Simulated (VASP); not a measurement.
# B15P16 (a cell with a defect) in VASP: further runs

B15P16 (a cell with a defect) is run at these levels: PBE; tasks: relaxation of the atoms, single point.

All numbers are computed with VASP 6.6.1; they aren't measurements. Logs are shortened: lines on timing, memory, paths and dates and some standing lists are left out, and cuts for length are marked.

## Step 1: The cell of the first run

The cell holds a defect, 31 atoms: a = 7.878 Å, b = 7.878 Å, c = 7.878 Å, α = 109.47°, β = 109.47°, γ = 109.47°.

## Step 2: Relaxation of the atoms, PBE, collinear spin

File INCAR:

```
  PREC = Accurate
  ENCUT = 450
  EDIFF = 1E-7
  ISMEAR = 0
  SIGMA = 0.01
  LREAL = Auto
  LASPH = T
  NELM = 200
  ALGO = Normal
  ISIF = 2
  LWAVE = F
  LCHARG = F
  ISPIN = 2
  MAGMOM = 0 0.02 0.02 -0.01 0.01 0 -0.01 -0.01 0 0.02 0.02 0.01 0.02 0.01 0.02 0.02 0.02 0.15 -0.02 -0.02 -0.19 0.15 0.01 -0.02 0.02 0.02 0.15 0.02 0.01 0.02 0.01
  LORBIT = 11
  NUPDOWN = 1.0
  GGA = PE
  IBRION = 2
  NSW = 100
  EDIFFG = -0.03
  GGA_COMPAT = F
  NELMIN = 4
```

File KPOINTS:

```
Automatic mesh
0
Gamma
  1 1 1
  0.25 0.25 0.25
```

File POSCAR:

```
B15P16
1.0
   -4.5480984000      4.5480984000     -4.5480984000
    4.5480984000      4.5480984000      4.5480984000
    4.5480984000     -4.5480984000     -4.5480984000
B P
15 16
Direct
    0.0000000000      0.0000000000      0.0000000000
    0.0000000000      0.2500000000      0.7500000000
    0.0000000000      0.5000000000      0.5000000000
    0.0000000000      0.7500000000      0.2500000000
    0.2500000000      0.0000000000      0.7500000000
    0.2500000000      0.2500000000      0.5000000000
    0.2500000000      0.7500000000      0.0000000000
    0.5000000000      0.0000000000      0.5000000000
    0.5000000000      0.2500000000      0.2500000000
    0.5000000000      0.5000000000      0.0000000000
    0.5000000000      0.7500000000      0.7500000000
    0.7500000000      0.0000000000      0.2500000000
    0.7500000000      0.2500000000      0.0000000000
    0.7500000000      0.5000000000      0.7500000000
    0.7500000000      0.7500000000      0.5000000000
    0.0000000000      0.0000000000      0.7500000000
    0.0000000000      0.2500000000      0.5000000000
    0.0000000000      0.5000000000      0.2500000000
    0.0000000000      0.7500000000      0.0000000000
    0.2500000000      0.0000000000      0.5000000000
    0.2500000000      0.2500000000      0.2500000000
    0.2500000000      0.5000000000      0.0000000000
    0.2500000000      0.7500000000      0.7500000000
    0.5000000000      0.0000000000      0.2500000000
    0.5000000000      0.2500000000      0.0000000000
    0.5000000000      0.5000000000      0.7500000000
    0.5000000000      0.7500000000      0.5000000000
    0.7500000000      0.0000000000      0.0000000000
    0.7500000000      0.2500000000      0.7500000000
    0.7500000000      0.5000000000      0.5000000000
    0.7500000000      0.7500000000      0.2500000000
```

Potentials or basis: VASP PAW PBE potentials, release 64 (B, P).

On the command line:

```bash
> cat potpaw_PBE.64/B/POTCAR potpaw_PBE.64/P/POTCAR > POTCAR
> mpirun -np 1 vasp_std > vasp.out
```

OUTCAR:

```text
PREC = Accurate
   ENCUT = 450
   EDIFF = 1E-7
   ISMEAR = 0
   LREAL = Auto
   LASPH = T
   NELM = 200
   ISIF = 2
   ISPIN = 2
   LORBIT = 11
   NUPDOWN = 1.0
   GGA = PE
   IBRION = 2
   NSW = 100
   EDIFFG = -0.03
   NELMIN = 4

 ion  position               nearest neighbor table
   1  0.000  0.000  0.000-  16 1.97  19 1.97  21 1.97  28 1.97
   2  0.000  0.250  0.750-  16 1.97  17 1.97  22 1.97  29 1.97
   3  0.000  0.500  0.500-  17 1.97  18 1.97  23 1.97  30 1.97
   4  0.000  0.750  0.250-  18 1.97  19 1.97  20 1.97  31 1.97
   5  0.250  0.000  0.750-  16 1.97  20 1.97  23 1.97  25 1.97
   6  0.250  0.250  0.500-  17 1.97  20 1.97  21 1.97  26 1.97
[... 9 lines left out ...]
  16  0.000  0.000  0.750-   1 1.97   2 1.97   5 1.97  15 1.97
  17  0.000  0.250  0.500-   2 1.97   3 1.97   6 1.97  12 1.97
  18  0.000  0.500  0.250-   3 1.97   4 1.97  13 1.97
  19  0.000  0.750  0.000-   1 1.97   4 1.97   7 1.97  14 1.97
  20  0.250  0.000  0.500-   4 1.97   5 1.97   6 1.97   8 1.97
  21  0.250  0.250  0.250-   1 1.97   6 1.97   9 1.97
  22  0.250  0.500  0.000-   2 1.97   7 1.97  10 1.97
  23  0.250  0.750  0.750-   3 1.97   5 1.97   7 1.97  11 1.97
  24  0.500  0.000  0.250-   7 1.97   8 1.97   9 1.97  12 1.97
  25  0.500  0.250  0.000-   5 1.97   9 1.97  10 1.97  13 1.97
  26  0.500  0.500  0.750-   6 1.97  10 1.97  11 1.97  14 1.97
  27  0.500  0.750  0.500-   8 1.97  11 1.97  15 1.97
  28  0.750  0.000  0.000-   1 1.97  11 1.97  12 1.97  13 1.97
  29  0.750  0.250  0.750-   2 1.97   8 1.97  13 1.97  14 1.97
  30  0.750  0.500  0.500-   3 1.97   9 1.97  14 1.97  15 1.97
  31  0.750  0.750  0.250-   4 1.97  10 1.97  12 1.97  15 1.97

  LATTYP: Found a body centered cubic cell.
 ALAT       =     9.0961968000

  Lattice vectors:

 A1 = (  -4.5480984000,   4.5480984000,  -4.5480984000)
 A2 = (   4.5480984000,   4.5480984000,   4.5480984000)
 A3 = (   4.5480984000,  -4.5480984000,  -4.5480984000)

Analysis of symmetry for initial positions (statically):
=====================================================================
 Subroutine PRICEL returns:
 Original cell was already a primitive cell.

 Routine SETGRP: Setting up the symmetry group for a
 body centered cubic supercell.

 Subroutine GETGRP returns: Found 24 space group operations
 (whereof  2 operations were pure point group operations)
 out of a pool of 48 trial point group operations.

The static configuration has the point symmetry C_1h.
 The point group associated with its full space group is T_d .

Analysis of symmetry for dynamics (positions and initial velocities):
=====================================================================
 Subroutine PRICEL returns:
 Original cell was already a primitive cell.

 Routine SETGRP: Setting up the symmetry group for a
 body centered cubic supercell.

 Subroutine GETGRP returns: Found 24 space group operations
 (whereof  2 operations were pure point group operations)
 out of a pool of 48 trial point group operations.

The dynamic configuration has the point symmetry C_1h.
 The point group associated with its full space group is T_d .

Analysis of structural, dynamic, and magnetic symmetry:
=====================================================================
 Subroutine PRICEL returns:
 Original cell was already a primitive cell.

 Routine SETGRP: Setting up the symmetry group for a
 body centered cubic supercell.

 Subroutine GETGRP returns: Found  6 space group operations
 (whereof  2 operations were pure point group operations)
 out of a pool of 48 trial point group operations.

The overall configuration has the point symmetry C_1h.
 The point group associated with its full space group is C_3v.

 Subroutine INISYM returns: Found  6 space group operations
 (whereof  2 operations are pure point group operations),
 and found     1 'primitive' translations

----------------------------------------------------------------------------------------

                                     Primitive cell

  volume of cell :     376.3133
[... 107 lines left out ...]
   total plane-waves  NPLWV = 175616
   dimension x,y,z NGX =    56 NGY =   56 NGZ =   56
   dimension x,y,z NGXF=   112 NGYF=  112 NGZF=  112
   ions per type =              15  16
   NGX,Y,Z   is equivalent  to a cutoff of  11.82, 11.82, 11.82 a.u.
   NGXF,Y,Z  is equivalent  to a cutoff of  23.64, 23.64, 23.64 a.u.
 SYSTEM =  unknown system
   PREC   = accura    normal or accurate (medium, high low for compatibility)
   ISTART =      0    job   : 0-new  1-cont  2-samecut
   ICHARG =      2    charge: 1-file 2-atom 10-const
   ISPIN  =      2    spin polarized calculation?
   LNONCOLLINEAR =      F non collinear calculations
   LSORBIT =      F    spin-orbit coupling
   LASPH  =      T    aspherical Exc in radial PAW
   ENCUT  =  450.0 eV  33.07 Ry    5.75 a.u.  13.63 13.63 13.63*2*pi/ulx,y,z
   NELM   =    200;   NELMIN=  4; NELMDL= -5     # of ELM steps
   EDIFF  = 0.1E-06   stopping-criterion for ELM
   LREAL  =      T    real-space projection
   EDIFFG = -.3E-01   stopping-criterion for IOM
   NSW    =    100    number of steps for IOM
   IBRION =      2    ionic relax: 0-MD 1-quasi-New 2-CG
   NFREE  =      1    steps in history (QN), initial steepest desc. (CG)
   ISIF   =      2    stress and relaxation
   ISYM   =      2    0-nonsym 1-usesym 2-fastsym
   POTIM  = 0.5000    time-step for ionic-motion
   TEBEG  =    0.0;   TEEND  =   0.0 temperature during run
   PSTRESS=    0.0 pullay stress
   NELECT =     125.0000    total number of electrons
   NUPDOWN=       1.0000    fix difference up-down
   EMIN   =  10.00;   EMAX   =-10.00  energy-range for DOS
   EFERMI =   0.00;   METHOD = LEGACY
   ISMEAR =     0;   SIGMA  =   0.01  broadening in eV -4-tet -1-fermi 0-gaus
   EFERMI_NEDOS =   21; number of points for ismear=-14 and -15
   IALGO  =     38    algorithm
   IMIX   =      4    mixing-type and parameters
     AMIX     =   0.40;   BMIX     =  1.00
     AMIX_MAG =   1.60;   BMIX_MAG =  1.00
  volume/ion in A,a.u.               =      12.14        81.92
  Fermi-wavevector in a.u.,A,eV,Ry     =   1.133779  2.142531 17.489667  1.285454
  Thomas-Fermi vector in A             =   2.270482
   LORBIT       =     11    0 simple, 1 ext, 2 COOP (PROOUT), +10 PAW based schemes
   GGA     = PE    functional components
   LHFCALC =     F    Hartree Fock is set to
   AEXX    =    0.0000 exact exchange contribution
   IVDW    =     0    specifies the selected vdW correction
   LEPSILON=     F    determine dielectric tensor
   LRPA    =     F    only Hartree local field effects (RPA)
 conjugate gradient relaxation of ions
 spin polarized calculation
 Gauss-broadening in eV      SIGMA  =   0.01
  energy-cutoff  :      450.00
  volume of cell :      376.31
 maximum number of plane-waves:      8184
 NGX is ok and might be reduce to    54
   NGX = 27   NGY = 27   NGZ = 27

--------------------------------------- Ionic step        1  -------------------------------------------

 number of electron     125.0000028 magnetization       0.9999995

 Free energy of the ion-electron system (eV)
  ---------------------------------------------------
  ext. energy  EPLUGINS =         0.00000000
  ---------------------------------------------------
  free energy    TOTEN  =      -194.22075513 eV

  energy without entropy =     -194.22075513  energy(sigma->0) =     -194.22075513

------------------------ aborting loop because EDIFF is reached ----------------------------------------

  FORCE on cell =-STRESS in cart. coord.  units (eV):
  Direction    XX          YY          ZZ          XY          YZ          ZX
  --------------------------------------------------------------------------------------
  -------------------------------------------------------------------------------------
  Total        0.1685003      0.1685003      0.1685003      0.0223312      0.0223312      0.0223312
  in kB        0.7174006      0.7174006      0.7174006      0.0950765      0.0950765      0.0950765
  external PRESSURE =       0.7174006 kB  Pullay stress =       0.0000000 kB
[... 312 lines left out ...]
--------------------------------------- Ionic step        6  -------------------------------------------

 number of electron     125.0000025 magnetization       1.0000001

 Free energy of the ion-electron system (eV)
  ---------------------------------------------------
  ext. energy  EPLUGINS =         0.00000000
  ---------------------------------------------------
  free energy    TOTEN  =      -194.30171980 eV

  energy without entropy =     -194.30171980  energy(sigma->0) =     -194.30171980

 E-fermi :   7.4033     XC(G=0): -10.7658

 val. band max:        7.3206546708   @ k =   0.2500   0.2500   0.2500
 cond. band min:       7.7314667065   @ k =   0.2500   0.2500   0.2500
 fundamental gap:      0.4108120357
 Fermi energy:         7.3355439509

 spin component 1

 k-point     1 :       0.2500    0.2500    0.2500
  band No.  band energies     occupation
      1      -7.2080      1.00000
      2      -7.2080      1.00000
      3      -7.1975      1.00000
      4      -6.7820      1.00000
      5      -4.6446      1.00000
      6      -4.6393      1.00000
[... 66 lines left out ...]
     73      10.0511      0.00000
     74      10.0511      0.00000
 Fermi energy:         7.4033359326

 spin component 2

 k-point     1 :       0.2500    0.2500    0.2500
  band No.  band energies     occupation
      1      -7.2135      1.00000
      2      -7.1643      1.00000
      3      -7.1643      1.00000
      4      -6.7335      1.00000
      5      -4.6375      1.00000
      6      -4.6375      1.00000
[... 66 lines left out ...]
     73      10.0747      0.00000
     74      10.0912      0.00000
 [bands above 74 left out]

------------------------ aborting loop because EDIFF is reached ----------------------------------------

  FORCE on cell =-STRESS in cart. coord.  units (eV):
  Direction    XX          YY          ZZ          XY          YZ          ZX
  --------------------------------------------------------------------------------------
  -------------------------------------------------------------------------------------
  Total        1.7205415      1.7205415      1.7205415      0.1534081      0.1534081      0.1534081
  in kB        7.3253129      7.3253129      7.3253129      0.6531448      0.6531448      0.6531448
  external PRESSURE =       7.3253129 kB  Pullay stress =       0.0000000 kB
[... 46 lines left out ...]
  FREE ENERGIE OF THE ION-ELECTRON SYSTEM (eV)
  ---------------------------------------------------
  free  energy   TOTEN  =      -194.3017198000 eV

  energy  without entropy=     -194.3017198000  energy(sigma->0) =     -194.30171980

 reached required accuracy - stopping structural energy minimisation

 total charge

# of ion       s       p       d       tot
------------------------------------------
    1        0.659   1.279   0.000   1.938
    2        0.658   1.276   0.000   1.934
    3        0.658   1.276   0.000   1.934
    4        0.658   1.277   0.000   1.935
    5        0.659   1.283   0.000   1.942
    6        0.659   1.279   0.000   1.938
[... 23 lines left out ...]
   30        0.989   1.577   0.000   2.565
   31        0.989   1.577   0.000   2.566
--------------------------------------------------
tot         25.802  44.173   0.000  69.975

 magnetization (x)

# of ion       s       p       d       tot
------------------------------------------
    1        0.001  -0.003   0.000  -0.002
    2        0.001   0.017   0.000   0.018
    3        0.001   0.017   0.000   0.018
    4       -0.002  -0.010   0.000  -0.012
    5        0.002   0.012   0.000   0.013
    6        0.001  -0.003   0.000  -0.002
[... 23 lines left out ...]
   30        0.002   0.020   0.000   0.021
   31        0.001   0.013   0.000   0.015
--------------------------------------------------
tot          0.055   0.514   0.000   0.568
```

Run time: 19 min. Hardware: 1 thread of AMD EPYC 7R13, shared host; peak memory 0.53 GiB.

Results:

| Property | Result |
| --- | --- |
| Free energy | -194.3017 eV |
| Energy gained by relaxing | 2.6 meV/atom |
| Ionic steps | 6 |
| Pressure after relaxing | 0.7 GPa |
| Largest force after relaxing | 0.029 eV/Å |
| Net moment | 1.00 μB per cell |
| Site moments | B -0.00, +0.02, -0.01, +0.01 (each value once); P +0.02, +0.20, -0.02, -0.26, +0.01 (each value once) μB |
| Valence electrons inside the program's atomic spheres | B 1.94, 1.93 (each value once); P 2.56, 2.54, 2.57 (each value once) |

Forces in eV/Å, atoms in the order of the input:
```
B   -0.016 -0.016 -0.010
B   -0.006  0.012  0.013
B    0.013 -0.006  0.012
B    0.010 -0.011  0.010
B    0.005 -0.005 -0.005
B   -0.010 -0.016 -0.016
B   -0.011  0.010  0.010
B    0.010  0.010 -0.011
B   -0.016 -0.010 -0.016
B   -0.006  0.013  0.012
B    0.013  0.012 -0.006
B   -0.005  0.005 -0.005
B    0.012 -0.006  0.013
B   -0.005 -0.005  0.005
B    0.012  0.013 -0.006
P    0.021  0.003 -0.002
P   -0.002  0.021  0.003
P    0.005  0.015  0.005
P   -0.012 -0.012 -0.024
P   -0.024 -0.012 -0.012
P   -0.014 -0.014 -0.014
P    0.015  0.005  0.005
P   -0.012  0.004  0.004
P   -0.012 -0.024 -0.012
P    0.021 -0.002  0.003
P   -0.002  0.003  0.021
P    0.005  0.005  0.015
P    0.003  0.021 -0.002
P    0.004  0.004 -0.012
P    0.003 -0.002  0.021
P    0.004 -0.012  0.004
```

The path:
```tsv
step	energy change (eV)	largest force (eV/Å)	pressure (GPa)
1	0.0000	0.7331	0.07
2	-0.0489	0.3833	0.30
3	-0.0504	0.3109	0.36
4	-0.0720	0.1277	0.58
5	-0.0741	0.1357	0.67
6	-0.0810	0.0295	0.73
```

Final structure:
```xyz
31
Lattice="-4.5481 4.5481 -4.5481 4.5481 4.5481 4.5481 4.5481 -4.5481 -4.5481" Properties=species:S:1:pos:R:3 pbc="T T T"
B     4.5440    4.5440   -4.5396
B    -0.0009    2.2707   -6.8198
B     4.5504   -0.0009   -0.0034
B     4.5521    2.2785    2.2781
B     2.2742   -2.2736   -4.5476
B     2.2825   -0.0041   -2.2782
B     2.2785    4.5521    2.2781
B     0.0041    0.0041   -4.5436
B    -0.0041    2.2825   -2.2782
B    -0.0009    4.5504   -0.0034
B     4.5504    2.2707   -2.2749
B    -2.2736    2.2742   -4.5476
B     2.2707   -0.0009   -6.8198
B     2.2745    2.2745   -4.5479
B     2.2707    4.5504   -2.2749
P     3.4119   -3.4069   -3.4118
P    -1.1378    3.4119   -5.6810
P    -1.1018    5.6535   -3.3758
P     3.4085    3.4085   -5.6855
P     5.6848    3.4085    1.1344
P     1.0809    1.0809   -1.1932
P     5.6535   -1.1018   -3.3758
P     5.6836    1.1400   -1.1340
P     3.4085    5.6848    1.1344
P     3.4119   -1.1378   -5.6810
P     3.4103    1.1412   -3.4103
P     3.4463    3.4463   -1.1687
P    -3.4069    3.4119   -3.4118
P     1.1400    1.1400   -5.6866
P     1.1412    3.4103   -3.4103
P     1.1400    5.6836   -1.1340
```

Caveat: the k points lie up to 0.98 Å⁻¹ apart, too coarse for converged energies, forces and pressures; the total moment is fixed, so each spin has its own Fermi level and the state may be an excited one.

## Step 3: Single point, PBE

File INCAR:

```
PREC = Accurate ; ENCUT = 420
EDIFF = 1E-6 ; ISMEAR = -1
SIGMA = 0.01 ; LREAL = Auto
LASPH = T ; NELM = 120
ALGO = Normal ; ISIF = 2
LWAVE = F ; LCHARG = F
GGA = PE ; NELECT = 126.0
NBANDS = 84 ; GGA_COMPAT = F
```

KPOINTS is that of step 2.

File POSCAR:

```
B15P16
1.0
   -4.5480984000      4.5480984000     -4.5480984000
    4.5480984000      4.5480984000      4.5480984000
    4.5480984000     -4.5480984000     -4.5480984000
B P
15 16
Direct
   -0.0028319339     -0.0070083658     -0.0025806922
    0.0036575619      0.2533175300      0.7549133773
   -0.0048832160      0.5013586345      0.5037872554
    0.0027616851      0.7494160196      0.2519420326
    0.2504051533      0.0013626169      0.7506347077
    0.2490785545      0.2524073698      0.4973771305
    0.2517030726      0.7494331078      0.0029294473
    0.5056316312      0.0097609082      0.5058559050
    0.4971115011      0.2524064930      0.2493212361
    0.5035569423      0.5013661524     -0.0045684166
    0.4980680171      0.7503291259      0.7463654254
    0.7504043877      0.0013562997      0.2506143491
    0.7546472804      0.2533362001      0.0039053259
    0.7504170214      0.5013956460      0.7506639995
    0.7461693398      0.7504183516      0.4983472028
   -0.0014013542     -0.0000925398      0.7495500905
    0.0007493051      0.2521052185      0.5024555164
    0.0035540544      0.5013008781      0.2609250800
   -0.0003049739      0.7469469787     -0.0000995670
    0.2507930685      0.0028155126      0.5002683577
    0.2400670118      0.2442284879      0.2402929576
    0.2607064832      0.5013505457      0.0038345186
    0.2499976585      0.7506142295      0.7516687041
    0.5000714323      0.0028356941      0.2510303703
    0.5021893270      0.2521030008      0.0009690645
    0.5011279735      0.5013693759      0.7469397470
    0.4972349009      0.7584858505      0.4974167381
    0.7492689777     -0.0001329096     -0.0012266089
    0.7541211537      0.2558096570      0.7543476879
    0.7466701365      0.5013858939      0.5013740750
    0.7515066584      0.7506144143      0.2502427495
```

Potentials or basis: VASP PAW PBE potentials, release 64 (B, P).

On the command line:

```bash
> cat potpaw_PBE.64/B/POTCAR potpaw_PBE.64/P/POTCAR > POTCAR
> mpirun -np 1 vasp_std > vasp.out
```

Wall time 2 min (1 thread of Intel Xeon 8481C, shared host); peak memory 0.36 GiB.

The run converged. Its results:

```yaml
Free_energy: -186.5552 eV
Largest_force: 0.012 eV/Å
```

Forces on the atoms (eV/Å):
```
B    0.001  0.003 -0.009
B   -0.001  0.001  0.001
B   -0.006  0.004  0.000
B   -0.001 -0.002  0.003
B   -0.001  0.001  0.001
B   -0.004  0.000 -0.003
B   -0.002 -0.001 -0.002
B   -0.003 -0.002 -0.004
B   -0.003  0.000 -0.004
B    0.001 -0.002  0.003
B   -0.002  0.003  0.003
B    0.000  0.000 -0.002
B   -0.005 -0.002  0.002
B   -0.003 -0.001  0.001
B   -0.005 -0.002 -0.002
P    0.003 -0.002  0.000
P    0.003  0.001  0.003
P    0.009 -0.003  0.005
P    0.005  0.001  0.002
P    0.002  0.003  0.001
P   -0.004 -0.009 -0.004
P   -0.004  0.007  0.007
P    0.000 -0.003 -0.001
P    0.002 -0.001  0.003
P    0.002  0.002 -0.001
P    0.001 -0.001  0.000
P    0.009  0.004 -0.006
P    0.002  0.003 -0.001
P    0.001 -0.004  0.001
P    0.000  0.002  0.001
P    0.001 -0.001  0.002
```

Levels at points of the mesh, in eV from the Fermi level:
```csv
k point,band 60,band 61,band 62,band 63,band 64,band 65,band 66,band 67
"(0.25, 0.25, 0.25)",-1.55,-1.54,-0.11,-0.11,0.11,1.99,2.01,2.01
```

Caveat: the k points lie up to 0.98 Å⁻¹ apart, too coarse for converged energies, forces and pressures; the cell carries a net charge on a neutralising background, which shifts energy and pressure; the cell is charged against a uniform background, so pressure and absolute levels hang on convention.

[end of part 1 of 2]
